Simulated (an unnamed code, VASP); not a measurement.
# SnO2 in two plane-wave programs, part 3 of 3

One calculation is typed for both programs; each brings its own data sets. How far apart do they land? The cell is taken from a series of runs on this material, whose earlier steps may have relaxed, scaled, displaced or heated it; both programs get it as it stands.

VASP 6.6.1 and the unnamed code.

So far: The structure; VASP: zone-centre phonons, LDA.

## 3. The unnamed code: zone-centre phonons, LDA

Level of this step: the unnamed code beside VASP: Kohn-Sham DFT, plane waves, LDA (unnamed code).

Unnamed-code runs on norm-conserving files, of PseudoDojo where its log says so.

The same cell, functional (in two slightly different forms) and mesh now go to the unnamed code.

input.yaml reads:

```yaml
crystal:
  lattice:
    - [4.7239990093, 0.0, 0.0]
    - [0.0, 4.7239990093, 0.0]
    - [0.0, 0.0, 3.1953138734]
  atoms:
    - { symbol: Sn, position: [0.5, 0.5, 0.5] }
    - { symbol: Sn, position: [0.0, 0.0, 0.0] }
    - { symbol: O, position: [0.306210975, 0.306210975, 0.0] }
    - { symbol: O, position: [0.8062109749, 0.193789025, 0.5] }
    - { symbol: O, position: [0.193789025, 0.806210975, 0.5] }
    - { symbol: O, position: [0.6937890251, 0.6937890251, 0.0] }
kpoints:
  mp_grid: { grid: [4, 4, 8] }
hamiltonian:
  xc: lda
  pseudopotentials: { kind: nc, accuracy: standard }
scf:
  occupations: { method: fixed }
output:
  eigenvalues: true
basis:
  ecutwfc: 1142.878
phonons:
  method: dfpt
  dielectric: true
  rigid_motions: translations
  raman: true
```

Started as:

```bash
$ dft run input.yaml --threads 4 --pin off --max-ram 16384MiB --backend cpu --events-out ev --progress --plain --runs-dir out
```

Output:

```text
Warning: basis.ecutwfc = 1142.878 eV is below the records' recommended 1142.878222 eV, and the density's cutoff is lower with it unless basis.ecutrho_ratio is high enough to keep the records' density cutoff: compare with a run at a higher cutoff
Engine: dft, x86_64-unknown-linux-gnu
Pseudopotentials: kind: nc
Pseudopotential: Sn, nc, valence charge 14, recommended cutoff 979.609905 eV (normal), Sn.nc.paw (PseudoDojo's, or run here from an input of PseudoDojo's; its table is named by hamiltonian.pseudopotentials.accuracy)
Pseudopotential: O, nc, valence charge 6, recommended cutoff 1142.878222 eV (normal), O.nc.paw (PseudoDojo's, or run here from an input of PseudoDojo's; its table is named by hamiltonian.pseudopotentials.accuracy)
Functional definition: SPW92
  exchange = slater_x
  correlation = pw_c
Crystal: 6 atoms, lattice volume = 71.307 Å³
Basis set: ecut = 1142.878 eV, 6257 PW (Γ), exchange–correlation on 108×108×72 points (8 copies of the dense FFT grid, shifted against one another)
Bands: 32, of which v1, the nominal top of the filled ones, is band 26 counted from 1 (25 counted from 0)
Symmetry: 16 space group operations
k-points: 68 of 128 (irreducible under 1 space group operation, time reversal used)
Non-local potential: Sn, projectors of the file, l = 0: 2, l = 1: 2, l = 2: 2
Non-local potential: O, projectors of the file, l = 0: 2, l = 1: 2, l = 2: 1
Initial density: superposition of atomic densities (chi_scale 0.1, normalization cell, long waves kept (reshape's long-wave potential 0.00 eV rms))
Initial wavefunctions: pseudopotential atomic-orbital guess
Functional: x = slater, c = lda
SCF iter   1: F=—  HF=-6075.926408 eV  |F-HF|=—  |Δ(HF+E_count)|=         —  Δρ=8.34e-2  dr2=3.35e0  ethr=3.10e-3  ⟨swp⟩=5.2  Hψ=8258  notcnv=0  defer=272
preconditioner: auto → Resta (q_TF=auto, 2.588 Å⁻¹)  ε∞=3.5  [insulator: Δε(μ)=1.681 eV  Ē_g=20.009 eV  n_scr=18 (ndim 8)  ℏωp=31.7 eV  f_vac=0.000  ε∞_Penn≈3.5]
SCF iter   2: F=—  HF=-6074.927793 eV  |F-HF|=—  |Δ(HF+E_count)|=   9.99e-1  Δρ=3.76e-2  dr2=4.66e-1  ethr=3.10e-3  ⟨swp⟩=2.5  Hψ=4256  notcnv=0  defer=272
SCF iter   3: F=—  HF=-6074.799174 eV  |F-HF|=—  |Δ(HF+E_count)|=   1.29e-1  Δρ=1.12e-2  dr2=6.74e-2  ethr=8.95e-4  ⟨swp⟩=2.5  Hψ=3611  notcnv=0  defer=272
SCF iter   4: F=—  HF=-6074.786083 eV  |F-HF|=—  |Δ(HF+E_count)|=   1.31e-2  Δρ=2.57e-3  dr2=2.66e-3  ethr=1.30e-4  ⟨swp⟩=2.3  Hψ=3084  notcnv=0  defer=272
SCF iter   5: F=—  HF=-6074.786243 eV  |F-HF|=—  |Δ(HF+E_count)|=   1.60e-4  Δρ=3.99e-4  dr2=6.30e-5  ethr=5.12e-6  ⟨swp⟩=2.6  Hψ=3490  notcnv=0  defer=272
SCF iter   6: F=—  HF=-6074.786262 eV  |F-HF|=—  |Δ(HF+E_count)|=   1.86e-5  Δρ=5.47e-5  dr2=1.10e-6  ethr=1.21e-7  ⟨swp⟩=2.4  Hψ=3666  notcnv=0  defer=272
SCF iter   7: F=—  HF=-6074.786485 eV  |F-HF|=—  |Δ(HF+E_count)|=   2.23e-4  Δρ=6.47e-6  dr2=2.33e-8  ethr=2.11e-9  ⟨swp⟩=2.4  Hψ=3564  notcnv=0  defer=124
SCF iter   8: F=—  HF=-6074.786485 eV  |F-HF|=—  |Δ(HF+E_count)|=  8.00e-10  Δρ=1.33e-6  dr2=1.23e-9  ethr=4.48e-11  ⟨swp⟩=2.2  Hψ=3859  notcnv=0  defer=124
SCF iter   9: F=-6074.786485 eV  HF=-6074.786485 eV  |F-HF|=9.09e-13  |Δ(HF+E_count)|=  7.19e-11  Δρ=3.11e-7  dr2=4.10e-11  ethr=1.00e-12  ⟨swp⟩=15.4  Hψ=16934  notcnv=0
SCF 1 converged in 9 iterations: F = -6074.786485 eV  dr2 = 4.10e-11
DFPT response loops at Γ: preconditioner auto → Resta (q_TF=auto, 2.588 Å⁻¹)  ε∞=7.3 (no band partly filled); β = 1.00, the filter's whole step (`scf.mixing.beta` (0.50) is not read by the response loops at its default; to damp them type it under 1.00, their step now; it binds the ground state too); Broyden in place of MSR1
── the response to a field inside a basis, on 8×8×12 k-points: an SCF that follows is theirs, and a resumed run solves both again ──
Bands: 27, of which v1, the nominal top of the filled ones, is band 26 counted from 1 (25 counted from 0)
k-points: 60
Initial density: handed on by an earlier stage of this run
Initial wavefunctions: pseudopotential atomic-orbital guess (no wavefunctions were taken with the density)
Eigensolver: Dense (60 Hₖ)
SCF iter   1: F=—  HF=-6074.725870 eV  |F-HF|=—  |Δ(HF+E_count)|=         —  Δρ=4.67e-4  dr2=1.43e-5  ethr=1.00e-1
preconditioner: auto → Resta (q_TF=auto, 2.588 Å⁻¹)  ε∞=4.8  [insulator: Δε(μ)=1.252 eV  Ē_g=16.198 eV  n_scr=18 (ndim 8)  ℏωp=31.7 eV  f_vac=0.017  ε∞_Penn≈4.8]
SCF iter   2: F=—  HF=-6074.725876 eV  |F-HF|=—  |Δ(HF+E_count)|=   6.48e-6  Δρ=2.36e-4  dr2=3.81e-6  ethr=2.75e-8
SCF iter   3: F=—  HF=-6074.725879 eV  |F-HF|=—  |Δ(HF+E_count)|=   2.84e-6  Δρ=1.47e-5  dr2=6.33e-8  ethr=7.32e-9
SCF iter   4: F=—  HF=-6074.725879 eV  |F-HF|=—  |Δ(HF+E_count)|=   4.42e-9  Δρ=4.07e-6  dr2=9.08e-9  ethr=1.22e-10
SCF iter   5: F=—  HF=-6074.725879 eV  |F-HF|=—  |Δ(HF+E_count)|=   1.07e-9  Δρ=1.19e-6  dr2=8.74e-10  ethr=1.75e-11
[...]
DFPT response loops at Γ: mixed as the last ones told, above
WARN: field response: ε∞ stands inside a basis, on 8×8×12 points; the force constants stand on the 4×4×8 k-mesh, whose period is 9.79 times the interband length at k = (0.0000, 0.0000, 0.0000), direct gap 1.125 eV, under 14: take them and everything formed from them as unconverged, and compare with a denser kpoints.mp_grid
SCF converged after 9 iterations
Free energy (F): -6074.786485 eV
[...]
ε⁰ (static dielectric tensor: ions relaxed, cell fixed):
       13.088522     0.000000     0.000000
        0.000000    13.088522     0.000000
        0.000000     0.000000    10.078167
  ε⁰ − ε∞ (ionic part):
        8.631848     0.000000     0.000000
        0.000000     8.631848     0.000000
        0.000000     0.000000     5.285294
  softest optical mode at Γ: 101.41 cm⁻¹; the repairs (sum rule, projections) moved no ω² at Γ by more than (1.77 cm⁻¹)²
  Born effective charges Z* (e; rows j = field, columns β = displacement):
    site 0:
         4.13694   -0.46314    0.00000
        -0.46314    4.13694    0.00000
         0.00000    0.00000    4.55258
    site 1:
         4.13694    0.46314    0.00000
         0.46314    4.13694    0.00000
         0.00000    0.00000    4.55258
    site 2:
        -2.06847   -0.73611    0.00000
        -0.73611   -2.06847    0.00000
         0.00000    0.00000   -2.27629
    site 3:
        -2.06847    0.73611    0.00000
         0.73611   -2.06847    0.00000
         0.00000    0.00000   -2.27629
    site 4:
        -2.06847    0.73611    0.00000
         0.73611   -2.06847    0.00000
         0.00000    0.00000   -2.27629
    site 5:
        -2.06847   -0.73611    0.00000
        -0.73611   -2.06847    0.00000
         0.00000    0.00000   -2.27629
  Z* charge neutrality: 6.610e-3 e pre-enforcement
  solved inside a basis spanned on kpoints, on 8×8×12 k-points transformed towards the longest dipole: ε∞ is read to err by 2.1e-2, Z* by 5.5e-2 e (field_mesh: kpoints solves on kpoints); Z* is corrected for what the basis lacks
  Raman tensors (in the event stream and the table raman_tensors.tsv): an entry may err by 3.9e-3 Å², one of the second-order susceptibility by 9.6e-19 pm/V (basis, points and sum rule); their sum over the sites missed zero by 8.882e-16 Å² ahead of its enforcement
  optical modes at Γ without the LO–TO term, one row a degenerate level:
      ω (cm⁻¹)  modes    IR ((D/Å)²/amu)  static Raman (Å⁴/amu)  depolarisation
        101.41      1             0.0000                 0.0259           0.750
        146.37      1             0.0000                 0.0000               —
        222.69      2            19.5347                 0.0000               —
        280.58      2             4.5404                 0.0000               —
        347.08      1             0.0000                 0.0000               —
        463.39      1            37.9431                 0.0000               —
        468.95      2             0.0000                 2.1368           0.750
        562.84      1             0.0000                 0.0000               —
        598.66      2            45.0049                 0.0000               —
        628.89      1             0.0000                49.0322           0.021
        755.92      1             0.0000                14.2150           0.750
  optical modes at Γ + LO–TO along q̂ = [1.0000, 0.0000, 0.0000]:
      ω (cm⁻¹)  modes    IR ((D/Å)²/amu)  static Raman (Å⁴/amu)  depolarisation
        101.41      1             0.0000                 0.0259           0.750
        146.37      1             0.0000                 0.0000               —
        222.69      1             9.7674                 0.0000               —
        264.27      1             0.4203                 0.0000               —
        280.58      1             2.2702                 0.0000               —
        330.20      1             3.9654                 0.0000               —
        347.08      1             0.0000                 0.0000               —
        463.39      1            37.9431                 0.0000               —
        468.95      2             0.0000                 2.1368           0.750
        562.84      1             0.0000                 0.0000               —
        598.66      1            22.5024                 0.0000               —
        628.89      1             0.0000                49.0322           0.021
        734.61      1            30.1543                 0.0000               —
        755.92      1             0.0000                14.2150           0.750
  optical modes at Γ + LO–TO along q̂ = [0.0000, 1.0000, 0.0000]:
      ω (cm⁻¹)  modes    IR ((D/Å)²/amu)  static Raman (Å⁴/amu)  depolarisation
        101.41      1             0.0000                 0.0259           0.750
        146.37      1             0.0000                 0.0000               —
        222.69      1             9.7674                 0.0000               —
        264.27      1             0.4203                 0.0000               —
        280.58      1             2.2702                 0.0000               —
        330.20      1             3.9654                 0.0000               —
        347.08      1             0.0000                 0.0000               —
        463.39      1            37.9431                 0.0000               —
        468.95      2             0.0000                 2.1368           0.750
        562.84      1             0.0000                 0.0000               —
        598.66      1            22.5024                 0.0000               —
        628.89      1             0.0000                49.0322           0.021
        734.61      1            30.1543                 0.0000               —
        755.92      1             0.0000                14.2150           0.750
  optical modes at Γ + LO–TO along q̂ = [0.0000, 0.0000, 1.0000]:
      ω (cm⁻¹)  modes    IR ((D/Å)²/amu)  static Raman (Å⁴/amu)  depolarisation
        101.41      1             0.0000                 0.0259           0.750
        146.37      1             0.0000                 0.0000               —
        222.69      2            19.5347                 0.0000               —
        280.58      2             4.5404                 0.0000               —
        347.08      1             0.0000                 0.0000               —
        468.95      2             0.0000                 2.1368           0.750
        562.84      1             0.0000                 0.0000               —
        598.66      2            45.0049                 0.0000               —
        628.89      1             0.0000                49.0322           0.021
        671.95      1            37.9431                 0.0000               —
        755.92      1             0.0000                14.2150           0.750
[key lines of the parts left out:]
Fermi energy:    9.475918 eV
```

The job ended after 4.5 min (4 threads of Intel Xeon 6975P-C (Granite Rapids), shared host; peak memory 3.3 GiB).

The column dr2 measures how far the density is from self-consistency, as an energy; F and HF (Harris–Foulkes) agree once it is small.

## 4. Differences

Known differences besides the potentials themselves: fixed occupations in the unnamed code, narrow Gaussian smearing in VASP; VASP's response is taken on the typed mesh, the unnamed code refines its own for the field response alone; the cutoff is 1142.88 eV in the unnamed code and 600 eV in VASP; VASP's log shows a relativistic correction to its local exchange, the unnamed code's none; VASP's log repeats an internal error in its field response. Total energies have different zeros and are not compared.

Both answers:

| quantity | unnamed code | VASP | difference |
| --- | --- | --- | --- |
| ε∞ xx | 4.46 | 4.46 | -0.03 % |
| ε∞ yy | 4.46 | 4.46 | -0.03 % |
| ε∞ zz | 4.79 | 4.65 | +3.14 % |
| Born charge of Sn1 (mean of the diagonal) (e) | 4.28 | 4.20 | +0.07 |
| Born charge of O3 (mean of the diagonal) (e) | -2.14 | -2.10 | -0.04 |
| optical mode 1 (cm⁻¹) | 101.4 | 101.3 | +0.11 % |
| optical mode 2 (cm⁻¹) | 146.4 | 147.4 | -0.72 % |
| optical mode 3 to 4 (cm⁻¹) | 222.7 | 224.3 | -0.71 % |
| optical mode 5 to 6 (cm⁻¹) | 280.6 | 282.4 | -0.64 % |
| optical mode 7 (cm⁻¹) | 347.1 | 349.7 | -0.75 % |
| optical mode 8 (cm⁻¹) | 463.4 | 465.2 | -0.40 % |
| optical mode 9 to 10 (cm⁻¹) | 468.9 | 470.6 | -0.35 % |
| optical mode 11 (cm⁻¹) | 562.8 | 563.4 | -0.10 % |
| optical mode 12 to 13 (cm⁻¹) | 598.7 | 601.7 | -0.50 % |
| optical mode 14 (cm⁻¹) | 628.9 | 630.3 | -0.22 % |
| optical mode 15 (cm⁻¹) | 755.9 | 759.1 | -0.42 % |

Modes are paired by rising frequency, not by their patterns, so a pair may set unlike modes beside each other; they are those without the splitting of longitudinal modes.

## 5. Summary of results

```json
{"r.m.s. difference of the optical zone-centre modes, each program's sorted by frequency (zone-centre phonons, LDA)": "2.0 cm⁻¹", "difference in ε∞ zz (zone-centre phonons, LDA)": "+3.1 %"}
```

In words: The r.m.s. difference of the optical zone-centre modes, each program's sorted by frequency is 2.0 cm⁻¹ (zone-centre phonons, LDA). Among the rows given in per cent, the largest difference of the zone-centre phonons, LDA pair is in ε∞ zz, +3.1 %. How closely two codes agree says nothing of how well the functional describes the real material.

[Lines on the potential files, build, host, timing and source positions are cut from VASP's logs without a mark.]

[Logs are printed without paths, hosts, clocks, repeated set-up lines and the standing remarks that a program may print on its own settings, such as how far it seeks lower states.]

[Hosts, paths, dates, database ids (printed as entryN), source tags and the programs' standing remarks are cut or masked in the printed files.]

[VASP runs that did not converge can be left out without a line of their own.]
